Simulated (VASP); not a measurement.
**CsSnBr3: input slips in a band-gap run and what they do**

Some runs for the gap of CsSnBr3 get a fault in the input on purpose. Which of them show, and how? The starting structure is a cell with measured lattice constants from the literature and the atomic positions of a computed structure of the Materials Project. Cell and atoms stay as given unless a step says otherwise.

Program: VASP 6.6.1. Level of theory: Kohn-Sham DFT with plane waves and PAW; LDA. Results are calculated unless marked as measured.

## Step 1: The starting structure

It takes space group Pm-3m (No. 221, cubic). Conventional cell: a = 5.796 Å, b = 5.796 Å, c = 5.796 Å, α = 90.00°, β = 90.00°, γ = 90.00°. Nearest to Cs lie 12 Br at 4.10 Å. Nearest to Sn lie 6 Br at 2.90 Å. Br has 2 Sn at 2.90 Å and 4 Cs at 4.10 Å nearest. Farther neighbours and most contacts between anions are not listed.

## Step 2: Reference bands

Input file INCAR:

```
SYSTEM = CsSnBr3
PREC = Accurate
ENCUT = 350
EDIFF = 1E-06
NELM = 100
ISMEAR = 0
SIGMA = 0.03
LREAL = .FALSE.
ALGO = Normal
GGA = CA
NBANDS = 37
LORBIT = 11
LWAVE = .FALSE.
LCHARG = .FALSE.
KPAR = 4
```

Input file POSCAR:

```
CsSnBr3
1.0
    5.7956000000      0.0000000000      0.0000000000
    0.0000000000      5.7956000000      0.0000000000
    0.0000000000      0.0000000000      5.7956000000
Cs Sn Br
1 1 3
Direct
    0.0000000000      0.0000000000      0.0000000000
    0.5000000000      0.5000000000      0.5000000000
    0.0000000000      0.5000000000      0.5000000000
    0.5000000000      0.5000000000      0.0000000000
    0.5000000000      0.0000000000      0.5000000000
```

Input file KPOINTS:

```
Automatic mesh
0
Gamma
4 4 4
0 0 0
```

Input file KPOINTS_OPT:

```
Line mode
8
Line-mode
Reciprocal
  0.00000000   0.00000000   0.00000000 GAMMA
  0.00000000   0.50000000   0.00000000 X

  0.00000000   0.50000000   0.00000000 X
  0.50000000   0.50000000   0.00000000 M

  0.50000000   0.50000000   0.00000000 M
  0.00000000   0.00000000   0.00000000 GAMMA

  0.00000000   0.00000000   0.00000000 GAMMA
  0.50000000   0.50000000   0.50000000 R

  0.50000000   0.50000000   0.50000000 R
  0.00000000   0.50000000   0.00000000 X

  0.50000000   0.50000000   0.00000000 M
  0.50000000   0.50000000   0.50000000 R
```

Potentials, in the order of the species: Cs_sv, Sn_d and Br (LDA family, release 64).

On the command line:

```sh
> mpirun -np 4 vasp_std
```

The program printed:

```text
[banner, memory and clock lines left out]
running    4 mpi-ranks, on    1 nodes
 distrk:  each k-point on    1 cores,    4 groups
 distr:  one band on    1 cores,    1 groups

 POSCAR found type information on POSCAR CsSnBr
 POSCAR found :  3 types and       5 ions
 LDA part: xc-table for (Slater(with rela. corr.)+CA(PZ))
 , standard interpolation
 POSCAR, INCAR and KPOINTS ok, starting setup
 FFT: planning ... GRIDC
 FFT: planning ... GRID_SOFT
 FFT: planning ... GRID
 WAVECAR not read
 entering main loop
       N       E                     dE             d eps       ncg     rms          rms(c)
DAV:   1     0.310694521251E+03    0.31069E+03   -0.15089E+04   740   0.868E+02
DAV:   2     0.268092888593E+02   -0.28389E+03   -0.26386E+03   812   0.226E+02
DAV:   3    -0.166236174004E+02   -0.43433E+02   -0.42769E+02   880   0.998E+01
DAV:   4    -0.182009800316E+02   -0.15774E+01   -0.15712E+01   888   0.226E+01
DAV:   5    -0.182326636841E+02   -0.31684E-01   -0.31665E-01   890   0.318E+00    0.508E+00
DAV:   6    -0.178068918878E+02    0.42577E+00   -0.48085E-01  1052   0.351E+00    0.288E+00
DAV:   7    -0.177570113966E+02    0.49880E-01   -0.22523E-01   985   0.182E+00    0.104E+00
DAV:   8    -0.177545266004E+02    0.24848E-02   -0.33362E-02   925   0.997E-01    0.156E-01
DAV:   9    -0.177538379212E+02    0.68868E-03   -0.26841E-03  1057   0.325E-01    0.760E-02
DAV:  10    -0.177538620640E+02   -0.24143E-04   -0.32454E-04   848   0.681E-02    0.344E-02
DAV:  11    -0.177538483215E+02    0.13742E-04   -0.83826E-05  1057   0.506E-02    0.896E-03
DAV:  12    -0.177538479642E+02    0.35734E-06   -0.11493E-05   927   0.159E-02    0.716E-03
DAV:  13    -0.177538479458E+02    0.18368E-07   -0.37328E-07   480   0.395E-03
   1 F= -.17753848E+02 E0= -.17753848E+02  d E =-.289331E-12
 Start KPOINTS_OPT (optional k-point list driver)
k-point batch [1-10\48]
       N       E                     dE             ncg
DAV:   1    -0.683695276400E+03   -0.40642E+04      740
DAV:   2    -0.352633360147E+04   -0.28426E+04      836
DAV:   3    -0.393408826515E+04   -0.40775E+03      932
DAV:   4    -0.394828678315E+04   -0.14199E+02      883
DAV:   5    -0.394857822472E+04   -0.29144E+00      884
DAV:   6    -0.394858817554E+04   -0.99508E-02      926
DAV:   7    -0.394858871426E+04   -0.53872E-03     1025
DAV:   8    -0.394858872234E+04   -0.80805E-05      897
DAV:   9    -0.394858872246E+04   -0.12182E-06      585
[...]
k-point batch [41-48\48]
       N       E                     dE             ncg
DAV:   1     0.609954811543E+03   -0.79010E+04      592
DAV:   2    -0.165539751688E+04   -0.22654E+04      661
DAV:   3    -0.200482704264E+04   -0.34943E+03      709
DAV:   4    -0.201769229534E+04   -0.12865E+02      728
DAV:   5    -0.201795725240E+04   -0.26496E+00      685
DAV:   6    -0.201796643510E+04   -0.91827E-02      743
DAV:   7    -0.201796688176E+04   -0.44666E-03      807
DAV:   8    -0.201796689026E+04   -0.85037E-05      751
DAV:   9    -0.201796689042E+04   -0.15969E-06      487
```

Wall time 60 s (4 MPI ranks of AMD EPYC 7R43, shared host); peak memory 0.75 GiB.

Lines that name or quote the potential files are left out of all logs, and their timing lines are given in words.

From OUTCAR (step 2):

```text
ion  position               nearest neighbor table
   1  0.000  0.000  0.000-
   2  0.500  0.500  0.500-   3 2.90   4 2.90   5 2.90   4 2.90   5 2.90   3 2.90
   3  0.000  0.500  0.500-   2 2.90   2 2.90
   4  0.500  0.500  0.000-   2 2.90   2 2.90
   5  0.500  0.000  0.500-   2 2.90   2 2.90

  LATTYP: Found a simple cubic cell.
 ALAT       =     5.7956000000

 Subroutine GETGRP returns: Found 48 space group operations
 (whereof 48 operations were pure point group operations)

The static configuration has the point symmetry O_h .

 Found     10 irreducible k-points:

   k-points           NKPTS =     10   k-points in BZ     NKDIM =     10   number of bands    NBANDS=     37

   dimension x,y,z NGX =    36 NGY =   36 NGZ =   36
   dimension x,y,z NGXF=    72 NGYF=   72 NGZF=   72

   ENCUT  =  350.0 eV  25.72 Ry    5.07 a.u.   8.84  8.84  8.84*2*pi/ulx,y,z

   NELECT =      44.0000    total number of electrons

 k-points in reciprocal lattice and weights: Automatic mesh
   0.00000000  0.00000000  0.00000000       0.016
   0.25000000  0.00000000  0.00000000       0.094
   0.50000000  0.00000000  0.00000000       0.047
   0.25000000  0.25000000  0.00000000       0.188
   0.50000000  0.25000000  0.00000000       0.188
   0.50000000  0.50000000  0.00000000       0.047
   0.25000000  0.25000000  0.25000000       0.125
   0.50000000  0.25000000  0.25000000       0.188
   0.50000000  0.50000000  0.25000000       0.094
   0.50000000  0.50000000  0.50000000       0.016

 average (electrostatic) potential at core
       1 -48.5585       2-105.2737       3 -69.9281       4 -69.9281       5 -69.9281

 E-fermi :   2.3851

 k-point     1 :       0.0000    0.0000    0.0000
  band No.  band energies     occupation
    ...
     18      -0.8573      2.00000
     19      -0.8573      2.00000
     20      -0.7123      2.00000
     21      -0.7123      2.00000
     22      -0.7123      2.00000
     23       4.0659      0.00000
     24       5.1611      0.00000
     25       5.1611      0.00000
     26       5.8784      0.00000
     27       5.8784      0.00000
    ...

 k-point     2 :       0.2500    0.0000    0.0000
  band No.  band energies     occupation
    ...
     18      -0.9446      2.00000
     19      -0.9393      2.00000
     20      -0.7867      2.00000
     21      -0.7867      2.00000
     22      -0.6159      2.00000
     23       4.6902      0.00000
     24       5.3499      0.00000
     25       5.5747      0.00000
     26       5.6492      0.00000
     27       6.1097      0.00000
    ...

 k-point     3 :       0.5000    0.0000    0.0000
  band No.  band energies     occupation
    ...
     18      -1.0455      2.00000
     19      -1.0166      2.00000
     20      -0.8464      2.00000
     21      -0.8464      2.00000
     22       0.1925      2.00000
     23       3.5814      0.00000
     24       5.5887      0.00000
     25       6.1942      0.00000
     26       6.2840      0.00000
     27       6.4906      0.00000
    ...

  Total       -1.6619530     -1.6619530     -1.6619530      0.0000000      0.0000000     -0.0000000
  in kB      -13.6783627    -13.6783627    -13.6783627      0.0000000      0.0000000     -0.0000000
  external PRESSURE =     -13.6783627 kB  Pullay stress =       0.0000000 kB

  energy-cutoff  :      350.00
  volume of cell :      194.67
      direct lattice vectors                 reciprocal lattice vectors
     5.795600000  0.000000000  0.000000000     0.172544689  0.000000000  0.000000000
     0.000000000  5.795600000  0.000000000     0.000000000  0.172544689  0.000000000
     0.000000000  0.000000000  5.795600000     0.000000000  0.000000000  0.172544689

 POSITION                                       TOTAL-FORCE (eV/Angst)
 -----------------------------------------------------------------------------------
      0.00000      0.00000      0.00000         0.000000      0.000000      0.000000
      2.89780      2.89780      2.89780         0.000000      0.000000      0.000000
      0.00000      2.89780      2.89780         0.000000      0.000000      0.000000
      2.89780      2.89780      0.00000         0.000000      0.000000      0.000000
      2.89780      0.00000      2.89780         0.000000      0.000000      0.000000
 -----------------------------------------------------------------------------------
    total drift:                                0.000000      0.000000      0.000000

  FREE ENERGIE OF THE ION-ELECTRON SYSTEM (eV)
  ---------------------------------------------------
  free  energy   TOTEN  =       -17.7538479458 eV

  energy  without entropy=      -17.7538479458  energy(sigma->0) =      -17.75384795

 total charge
# of ion       s       p       d       tot
------------------------------------------
    1        1.835   4.685   0.014   6.534
    2        1.444   0.595  10.001  12.039
    3        1.615   3.222   0.010   4.848
    4        1.615   3.222   0.010   4.848
    5        1.615   3.222   0.010   4.848
--------------------------------------------------
tot          8.124  14.947  10.046  33.117

[... 3 further parts left out ...]
```

Spin-orbit coupling is off here; with elements this heavy it can split and shift levels by tenths of an eV.

The reference gap is 0.288 eV.

## Step 3: Bands with one electron missing

A slip made on purpose: one electron missing. Against step 2 the input has NELECT = 43 (also changed: NELM).

INCAR, as its differences from that of step 2:

```diff
@@ -4,3 +4,3 @@
 EDIFF = 1E-06
-NELM = 100
+NELM = 60
 ISMEAR = 0
@@ -15 +15,2 @@
 KPAR = 4
+NELECT = 43
```

POSCAR is that of step 2.

KPOINTS is that of step 2.

KPOINTS_OPT is that of step 2.

On the command line:

```sh
> mpirun -np 4 vasp_std
```

The program printed:

```text
[... set-up lines as in an earlier step ...]
 entering main loop
       N       E                     dE             d eps       ncg     rms          rms(c)
DAV:   1     0.300492632366E+03    0.30049E+03   -0.14544E+04   740   0.832E+02
DAV:   2     0.244517802161E+02   -0.27604E+03   -0.25793E+03   812   0.221E+02
DAV:   3    -0.174338011621E+02   -0.41886E+02   -0.41327E+02   880   0.975E+01
DAV:   4    -0.189161955530E+02   -0.14824E+01   -0.14780E+01   888   0.220E+01
DAV:   5    -0.189456831265E+02   -0.29488E-01   -0.29477E-01   890   0.307E+00BRMIX: very serious problems
 the old and the new charge density differ
 old charge density:    44.00000 new   43.00000
BRMIX: very serious problems
 the old and the new charge density differ
 old charge density:    44.00000 new   43.00000
BRMIX: very serious problems
 the old and the new charge density differ
 old charge density:    44.00000 new   43.00000
BRMIX: very serious problems
 the old and the new charge density differ
 old charge density:    44.00000 new   43.00000
    0.463E+00
[...]
1 F= -.18210154E+02 E0= -.18209160E+02  d E =-.198755E-02
 Start KPOINTS_OPT (optional k-point list driver)
k-point batch [1-10\48]
       N       E                     dE             ncg
DAV:   1    -0.972424832881E+03   -0.42711E+04      740
DAV:   2    -0.372989301068E+04   -0.27575E+04      844
DAV:   3    -0.412289313172E+04   -0.39300E+03      937
DAV:   4    -0.413640265660E+04   -0.13510E+02      851
DAV:   5    -0.413667511379E+04   -0.27246E+00      926
DAV:   6    -0.413668363083E+04   -0.85170E-02      915
DAV:   7    -0.413668409861E+04   -0.46778E-03     1059
DAV:   8    -0.413668410211E+04   -0.34984E-05      889
DAV:   9    -0.413668410221E+04   -0.10512E-06      595
[...]
k-point batch [41-48\48]
       N       E                     dE             ncg
DAV:   1     0.346281576768E+03   -0.78891E+04      592
DAV:   2    -0.186822456869E+04   -0.22145E+04      664
DAV:   3    -0.220377885097E+04   -0.33555E+03      693
DAV:   4    -0.221578808908E+04   -0.12009E+02      728
DAV:   5    -0.221602963349E+04   -0.24154E+00      759
DAV:   6    -0.221603618995E+04   -0.65565E-02      775
DAV:   7    -0.221603645529E+04   -0.26533E-03      833
DAV:   8    -0.221603645850E+04   -0.32181E-05      682
DAV:   9    -0.221603645862E+04   -0.11935E-06      529
```

The job ended after 62 s (4 MPI ranks; peak memory 0.72 GiB; 4 min of CPU time).

From OUTCAR (step 3):

```text
  Total      -11.9089626    -11.9089626    -11.9089626     -0.0000000     -0.0000000     -0.0000000
  in kB      -98.0142683    -98.0142683    -98.0142683     -0.0000000     -0.0000000     -0.0000000
  external PRESSURE =     -98.0142683 kB  Pullay stress =       0.0000000 kB

  FREE ENERGIE OF THE ION-ELECTRON SYSTEM (eV)
  ---------------------------------------------------
  free  energy   TOTEN  =       -18.2101539740 eV

  energy  without entropy=      -18.2081664219  energy(sigma->0) =      -18.20916020

[... 3 parts as in an earlier step ...]

[... 1 further part left out ...]
[key lines of the parts left out:]
E-fermi :  -0.2947
```

With one electron missing there is no gap to read, since by its occupations the run counts as a metal (its levels may still leave one).

## Step 4: Bands with too few electronic steps

A slip made on purpose: too few electronic steps. Against step 2 the input has NELM = 4.

INCAR, as its differences from that of step 3:

```diff
@@ -4,3 +4,3 @@
 EDIFF = 1E-06
-NELM = 60
+NELM = 4
 ISMEAR = 0
@@ -15,2 +15 @@
 KPAR = 4
-NELECT = 43
```

POSCAR is that of step 3.

KPOINTS is that of step 3.

KPOINTS_OPT is that of step 3.

On the command line:

```sh
> mpirun -np 4 vasp_std
```

The program printed:

```text
[... set-up lines as in an earlier step ...]
 entering main loop
       N       E                     dE             d eps       ncg     rms          rms(c)
[... 4 cycles as in an earlier step ...]
 -----------------------------------------------------------------------------
|                                                                             |
|           W    W    AA    RRRRR   N    N  II  N    N   GGGG   !!!           |
|           W    W   A  A   R    R  NN   N  II  NN   N  G    G  !!!           |
|           W    W  A    A  R    R  N N  N  II  N N  N  G       !!!           |
|           W WW W  AAAAAA  RRRRR   N  N N  II  N  N N  G  GGG   !            |
|           WW  WW  A    A  R   R   N   NN  II  N   NN  G    G                |
|           W    W  A    A  R    R  N    N  II  N    N   GGGG   !!!           |
|                                                                             |
|     The electronic self-consistency was not achieved in the given           |
|     number of steps (NELM). The forces and other quantities evaluated       |
|     might not be reliable so examine the results carefully. If you find     |
|     spurious results, we suggest increasing NELM, if you were close to      |
|     convergence or switching to a different ALGO or adjusting the           |
|     density mixing parameters otherwise.                                    |
|                                                                             |
 -----------------------------------------------------------------------------

   1 F= -.18200980E+02 E0= -.18200980E+02  d E =-.323212E-19
 Start KPOINTS_OPT (optional k-point list driver)
k-point batch [1-10\48]
       N       E                     dE             ncg
DAV:   1    -0.676361199796E+03   -0.40568E+04      740
DAV:   2    -0.352410274421E+04   -0.28477E+04      836
DAV:   3    -0.393117904323E+04   -0.40708E+03      932
DAV:   4    -0.394528266352E+04   -0.14104E+02      875
[...]
k-point batch [41-48\48]
       N       E                     dE             ncg
DAV:   1     0.615136172641E+03   -0.78959E+04      592
DAV:   2    -0.164818289185E+04   -0.22633E+04      645
DAV:   3    -0.200360103350E+04   -0.35542E+03      717
DAV:   4    -0.201666168551E+04   -0.13061E+02      736
```

Wall time 27 s (4 MPI ranks); peak memory 0.71 GiB.

Parts of OUTCAR (step 4):

```text
  Total        1.5903896      1.5903896      1.5903896      0.0000000      0.0000000     -0.0000000
  in kB       13.0893748     13.0893748     13.0893748      0.0000000      0.0000000     -0.0000000
  external PRESSURE =      13.0893748 kB  Pullay stress =       0.0000000 kB

  FREE ENERGIE OF THE ION-ELECTRON SYSTEM (eV)
  ---------------------------------------------------
  free  energy   TOTEN  =       -18.2009800316 eV

  energy  without entropy=      -18.2009800316  energy(sigma->0) =      -18.20098003

[... 3 parts as in an earlier step ...]

[... 1 further part left out ...]
[key lines of the parts left out:]
E-fermi :   2.3261
```

The electronic loop didn't reach EDIFF within its 4 cycles (NELM).

(Part 1 of 2 ends here.)

[Lines on the potential files, build, host, timing and source positions are cut from VASP's logs without a mark.]

[Logs are printed without paths, hosts, clocks, repeated set-up lines and the standing remarks that a program may print on its own settings, such as how far it seeks lower states.]

[Hosts, paths, dates, database ids (printed as entryN), source tags and the programs' standing remarks are cut or masked in the printed files.]
